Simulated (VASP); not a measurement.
# VMo (Cmmm) in VASP: single point with PBEsol

Aim: the single point of VMo with PBEsol.

Everything below comes from runs of VASP 6.6.1. Logs are shortened: lines on timing, memory, paths and dates and some standing lists are left out, and cuts for length are marked.

### Step 1. The cell of the first run

Symmetry: Cmmm, No. 65, orthorhombic system. The conventional cell has a = 3.075 Å, b = 4.448 Å, c = 4.229 Å, α = 90.00°, β = 90.00°, γ = 90.00°. V (site symmetry mmm) has 8 Mo at 2.61 to 3.07 Å and 6 V at 2.70 to 3.07 Å within 3.4 Å. Mo (site symmetry mmm) has 8 V at 2.61 to 3.07 Å and 6 Mo at 2.70 to 3.07 Å within 3.4 Å.

### Step 2. Single point, PBEsol

File INCAR:

```
ALGO = Normal
EDIFF = 1E-6
ENCUT = 500
GGA = PS
GGA_COMPAT = False
ISIF = 2
ISMEAR = -1
LASPH = True
LCHARG = False
LREAL = False
LWAVE = False
NBANDS = 35
NELM = 120
PREC = Accurate
SIGMA = 0.1
```

File KPOINTS:

```
k-points
0
Gamma
  11 11 4
```

File POSCAR:

```
VMo
1.0
    1.5372777900     -2.2240280600      0.0000000000
    1.5372777900      2.2240280600      0.0000000000
    0.0000000000      0.0000000000      8.4580252600
V Mo
2 2
Direct
    0.5000000000      0.5000000000      0.2500000000
    0.5000000000      0.5000000000      0.7500000000
    0.0000000000      0.0000000000      0.0000000000
    0.0000000000      0.0000000000      0.5000000000
```

Potentials or basis: VASP PAW PBE potentials, release 64 (V_sv, Mo_sv).

Launch:

```bash
> cat potpaw_PBE.64/V_sv/POTCAR potpaw_PBE.64/Mo_sv/POTCAR > POTCAR
> mpirun -np 1 vasp_std > vasp.out
```

OUTCAR:

```text
EDIFF = 1E-6
   ENCUT = 500
   GGA = PS
   ISIF = 2
   ISMEAR = -1
   LASPH = True
   LREAL = False
   NELM = 120
   PREC = Accurate

 ion  position               nearest neighbor table
   1  0.500  0.500  0.250-   3 2.61   4 2.61   3 2.61   4 2.61   3 3.07   4 3.07   3 3.07   4 3.07

   2  0.500  0.500  0.750-   3 2.61   4 2.61   3 2.61   4 2.61   3 3.07   4 3.07   3 3.07   4 3.07

   3  0.000  0.000  0.000-   1 2.61   2 2.61   1 2.61   2 2.61   1 3.07   2 3.07   1 3.07   2 3.07

   4  0.000  0.000  0.500-   1 2.61   2 2.61   1 2.61   2 2.61   1 3.07   2 3.07   1 3.07   2 3.07

  LATTYP: Found a base centered orthorhombic cell.
 ALAT       =     3.0745555800
 B/A-ratio  =     1.4467314070
 C/A-ratio  =     2.7509749100

  Lattice vectors:

 A1 = (   1.5372777900,  -2.2240280600,   0.0000000000)
 A2 = (   1.5372777900,   2.2240280600,   0.0000000000)
 A3 = (   0.0000000000,   0.0000000000,   8.4580252600)

Analysis of symmetry for initial positions (statically):
=====================================================================
 Subroutine PRICEL returns following result:

  LATTYP: Found a base centered orthorhombic cell.
 ALAT       =     3.0745555800
 B/A-ratio  =     1.4467314070
 C/A-ratio  =     1.3754874550

  Lattice vectors:

 A1 = (   1.5372777900,  -2.2240280600,   0.0000000000)
 A2 = (   1.5372777900,   2.2240280600,   0.0000000000)
 A3 = (   0.0000000000,   0.0000000000,   4.2290126300)

   2 primitive cells build up your supercell.

 Routine SETGRP: Setting up the symmetry group for a
 base centered orthorhombic supercell.

 Subroutine GETGRP returns: Found  8 space group operations
 (whereof  8 operations were pure point group operations)
 out of a pool of  8 trial point group operations.

The static configuration has the point symmetry D_2h.

Analysis of symmetry for dynamics (positions and initial velocities):
=====================================================================
 Subroutine PRICEL returns following result:

  LATTYP: Found a base centered orthorhombic cell.
 ALAT       =     3.0745555800
 B/A-ratio  =     1.4467314070
 C/A-ratio  =     1.3754874550

  Lattice vectors:

 A1 = (   1.5372777900,  -2.2240280600,   0.0000000000)
 A2 = (   1.5372777900,   2.2240280600,   0.0000000000)
 A3 = (   0.0000000000,   0.0000000000,   4.2290126300)

   2 primitive cells build up your supercell.

 Routine SETGRP: Setting up the symmetry group for a
 base centered orthorhombic supercell.

 Subroutine GETGRP returns: Found  8 space group operations
 (whereof  8 operations were pure point group operations)
 out of a pool of  8 trial point group operations.

The dynamic configuration has the point symmetry D_2h.

 Subroutine INISYM returns: Found  8 space group operations
 (whereof  8 operations are pure point group operations),
 and found     2 'primitive' translations

----------------------------------------------------------------------------------------

                                     Primitive cell

  volume of cell :      28.9176

  direct lattice vectors                    reciprocal lattice vectors
     1.537277790 -2.224028060  0.000000000     0.325250259 -0.224817307  0.000000000
     1.537277790  2.224028060  0.000000000     0.325250259  0.224817307  0.000000000
     0.000000000  0.000000000  4.229012630     0.000000000  0.000000000  0.236461814

  length of vectors
     2.703613104  2.703613104  4.229012630     0.395386587  0.395386587  0.236461814

  position of ions in fractional coordinates (direct lattice)
     0.500000000  0.500000000  0.500000000
     0.000000000  0.000000000  0.000000000

  ion indices of the primitive-cell ions
   primitive index   ion index
                 1           1
                 2           3

----------------------------------------------------------------------------------------

 KPOINTS: k-points

Automatic generation of k-mesh.
 Grid dimensions read from file:
 generate k-points for:   11   11    4

 Generating k-lattice:

  Cartesian coordinates                     Fractional coordinates (reciprocal lattice)
     0.029568205 -0.020437937  0.000000000     0.090909091  0.000000000  0.000000000
     0.029568205  0.020437937  0.000000000     0.000000000  0.090909091  0.000000000
     0.000000000  0.000000000  0.029557727     0.000000000  0.000000000  0.250000000

  Length of vectors
     0.035944235  0.035944235  0.029557727

  Shift w.r.t. Gamma in fractional coordinates (k-lattice)
     0.000000000  0.000000000  0.000000000

 Subroutine IBZKPT returns following result:
 ===========================================

 Found    108 irreducible k-points:

 Following reciprocal coordinates:
            Coordinates               Weight
  0.000000  0.000000  0.000000      1.000000
  0.090909 -0.000000  0.000000      4.000000
  0.181818 -0.000000  0.000000      4.000000
  0.272727 -0.000000  0.000000      4.000000
  0.363636  0.000000  0.000000      4.000000
  0.454545 -0.000000  0.000000      4.000000
[... 16 lines left out ...]
 -0.272727  0.181818  0.000000      4.000000
 -0.181818  0.181818  0.000000      2.000000
 [... further k-points ...]
   k-points           NKPTS =    108   k-points in BZ     NKDIM =    108   number of bands    NBANDS=     35
   number of dos      NEDOS =    301   number of ions     NIONS =      4
   total plane-waves  NPLWV =  25600
   dimension x,y,z NGX =    20 NGY =   20 NGZ =   64
   dimension x,y,z NGXF=    40 NGYF=   40 NGZF=  128
   ions per type =               2   2
   NGX,Y,Z   is equivalent  to a cutoff of  12.30, 12.30, 12.58 a.u.
   NGXF,Y,Z  is equivalent  to a cutoff of  24.60, 24.60, 25.16 a.u.
 SYSTEM =  unknown system
   PREC   = accura    normal or accurate (medium, high low for compatibility)
   ISTART =      0    job   : 0-new  1-cont  2-samecut
   ICHARG =      2    charge: 1-file 2-atom 10-const
   ISPIN  =      1    spin polarized calculation?
   LNONCOLLINEAR =      F non collinear calculations
   LSORBIT =      F    spin-orbit coupling
   LASPH  =      T    aspherical Exc in radial PAW
   ENCUT  =  500.0 eV  36.75 Ry    6.06 a.u.   4.93  4.93 15.42*2*pi/ulx,y,z
   NELM   =    120;   NELMIN=  2; NELMDL= -5     # of ELM steps
   EDIFF  = 0.1E-05   stopping-criterion for ELM
   LREAL  =      F    real-space projection
   EDIFFG = 0.1E-04   stopping-criterion for IOM
   NSW    =      0    number of steps for IOM
   IBRION =     -1    ionic relax: 0-MD 1-quasi-New 2-CG
   NFREE  =      0    steps in history (QN), initial steepest desc. (CG)
   ISIF   =      2    stress and relaxation
   ISYM   =      2    0-nonsym 1-usesym 2-fastsym
   POTIM  = 0.5000    time-step for ionic-motion
   TEBEG  =    0.0;   TEEND  =   0.0 temperature during run
   PSTRESS=    0.0 pullay stress
   NELECT =      54.0000    total number of electrons
   NUPDOWN=      -1.0000    fix difference up-down
   EMIN   =  10.00;   EMAX   =-10.00  energy-range for DOS
   EFERMI =   0.00;   METHOD = LEGACY
   ISMEAR =    -1;   SIGMA  =   0.10  broadening in eV -4-tet -1-fermi 0-gaus
   EFERMI_NEDOS =   21; number of points for ismear=-14 and -15
   IALGO  =     38    algorithm
   IMIX   =      4    mixing-type and parameters
     AMIX     =   0.40;   BMIX     =  1.00
     AMIX_MAG =   1.60;   BMIX_MAG =  1.00
  volume/ion in A,a.u.               =      14.46        97.57
  Fermi-wavevector in a.u.,A,eV,Ry     =   1.600082  3.023716 34.834482  2.560262
  Thomas-Fermi vector in A             =   2.697274
   LORBIT       =      0    0 simple, 1 ext, 2 COOP (PROOUT), +10 PAW based schemes
   GGA     = PS    functional components
   LHFCALC =     F    Hartree Fock is set to
   AEXX    =    0.0000 exact exchange contribution
   IVDW    =     0    specifies the selected vdW correction
   LEPSILON=     F    determine dielectric tensor
   LRPA    =     F    only Hartree local field effects (RPA)
 non-spin polarized calculation
  energy-cutoff  :      500.00
  volume of cell :       57.84
 maximum number of plane-waves:      1491
   NGX =  9   NGY =  9   NGZ = 31

 number of electron      53.9999985 magnetization

 Free energy of the ion-electron system (eV)
  ---------------------------------------------------
  ext. energy  EPLUGINS =         0.00000000
  ---------------------------------------------------
  free energy    TOTEN  =       -43.26240350 eV

  energy without entropy =      -43.15469763  energy(sigma->0) =      -43.20855056

 E-fermi :  11.0208     XC(G=0): -13.3368

 val. band max:       11.0069731779   @ k =  -0.4545   0.3636   0.2500
 cond. band min:      11.0253509484   @ k =   0.3636   0.0909   0.2500
 fundamental gap:      0.0183777705
 Fermi energy:        11.0208231021

 k-point     1 :       0.0000    0.0000    0.0000
  band No.  band energies     occupation
      1     -52.5921      2.00000
      2     -52.5875      2.00000
      3     -49.4342      2.00000
      4     -49.4265      2.00000
      5     -26.6765      2.00000
      6     -26.5645      2.00000
[... 27 lines left out ...]
     34      13.0694      0.00000
     35      13.0789      0.00000

 k-point     2 :       0.0909   -0.0000    0.0000
  band No.  band energies     occupation
      1     -52.5866      2.00000
      2     -52.5823      2.00000
      3     -49.4220      2.00000
      4     -49.4149      2.00000
      5     -26.6635      2.00000
      6     -26.5648      2.00000
[... 27 lines left out ...]
     34      13.0310      0.00000
     35      13.2195      0.00000

 k-point     3 :       0.1818   -0.0000    0.0000
  band No.  band energies     occupation
      1     -52.5717      2.00000
      2     -52.5683      2.00000
      3     -49.3889      2.00000
      4     -49.3837      2.00000
      5     -26.6285      2.00000
      6     -26.5662      2.00000
[... 27 lines left out ...]
     34      13.3682      0.00000
     35      13.4892      0.00000

 k-point     4 :       0.2727   -0.0000    0.0000
  band No.  band energies     occupation
      1     -52.5521      2.00000
      2     -52.5499      2.00000
      3     -49.3453      2.00000
      4     -49.3424      2.00000
      5     -26.5914      2.00000
      6     -26.5822      2.00000
[... 27 lines left out ...]
     34      13.5915      0.00000
     35      13.7213      0.00000

 k-point     5 :       0.3636    0.0000    0.0000
  band No.  band energies     occupation
      1     -52.5341      2.00000
      2     -52.5330      2.00000
      3     -49.3048      2.00000
      4     -49.3041      2.00000
      5     -26.7140      2.00000
      6     -26.6714      2.00000
[... 638 lines left out ...]
 k-point    22 :      -0.3636    0.1818    0.0000
  band No.  band energies     occupation
      1     -52.5263      2.00000
      2     -52.5239      2.00000
      3     -49.2838      2.00000
      4     -49.2802      2.00000
      5     -26.6391      2.00000
      6     -26.6269      2.00000
[... 27 lines left out ...]
     34      13.8869      0.00000
     35      14.1788      0.00000

 k-point    23 :      -0.2727    0.1818    0.0000
  band No.  band energies     occupation
      1     -52.5436      2.00000
      2     -52.5403      2.00000
      3     -49.3230      2.00000
      4     -49.3176      2.00000
      5     -26.6022      2.00000
      6     -26.5311      2.00000
[... 27 lines left out ...]
     34      13.0863      0.00000
     35      13.1384      0.00000

 k-point    24 :      -0.1818    0.1818    0.0000
  band No.  band energies     occupation
      1     -52.5601      2.00000
      2     -52.5562      2.00000
      3     -49.3608      2.00000
      4     -49.3543      2.00000
      5     -26.6306      2.00000
      6     -26.5393      2.00000
[... 27 lines left out ...]
     34      12.5723      0.00000
     35      13.0494      0.00000

 [... further k-points ...]

------------------------ aborting loop because EDIFF is reached ----------------------------------------

  FORCE on cell =-STRESS in cart. coord.  units (eV):
  Direction    XX          YY          ZZ          XY          YZ          ZX
  --------------------------------------------------------------------------------------
  -------------------------------------------------------------------------------------
  Total       -1.9212513     -2.1345587     -1.6131801     -0.0000000      0.0000000      0.0000000
  in kB      -53.2234684    -59.1326167    -44.6891251     -0.0000000      0.0000000      0.0000000
  external PRESSURE =     -52.3484034 kB  Pullay stress =       0.0000000 kB

 VOLUME and BASIS-vectors are now :
 -----------------------------------------------------------------------------
  energy-cutoff  :      500.00
  volume of cell :       57.84
      direct lattice vectors                 reciprocal lattice vectors
     1.537277790 -2.224028060  0.000000000     0.325250259 -0.224817307  0.000000000
     1.537277790  2.224028060  0.000000000     0.325250259  0.224817307  0.000000000
     0.000000000  0.000000000  8.458025260     0.000000000  0.000000000  0.118230907

 POSITION                                       TOTAL-FORCE (eV/Angst)
 -----------------------------------------------------------------------------------
      1.53728      0.00000      2.11451        -0.000000     -0.000000      0.000000
      1.53728      0.00000      6.34352         0.000000     -0.000000      0.000000
      0.00000      0.00000      0.00000         0.000000      0.000000     -0.000000
      0.00000      0.00000      4.22901         0.000000      0.000000     -0.000000
 -----------------------------------------------------------------------------------
    total drift:                               -0.000000      0.000000      0.000000

  FREE ENERGIE OF THE ION-ELECTRON SYSTEM (eV)
  ---------------------------------------------------
  free  energy   TOTEN  =       -43.2624035003 eV

  energy  without entropy=      -43.1546976273  energy(sigma->0) =      -43.20855056
```

Wall time 1.7 min (1 thread of AMD EPYC 9R45 (Zen 5), shared host); peak memory 0.26 GiB.

What came out:

| Quantity | Value |
| --- | --- |
| Free energy | -43.2624 eV |
| Pressure | -5.2 GPa |
| Band gap on the k mesh | zero (bands 27 and 28 overlap by 2.34 eV) |

Stress tensor (GPa, compression positive):
```
-5.32  0.00  0.00
 0.00 -5.91  0.00
 0.00  0.00 -4.47
```

Caveat: the cell stands under tension; the PAW data sets were made with another functional, which shifts forces and pressure a little.
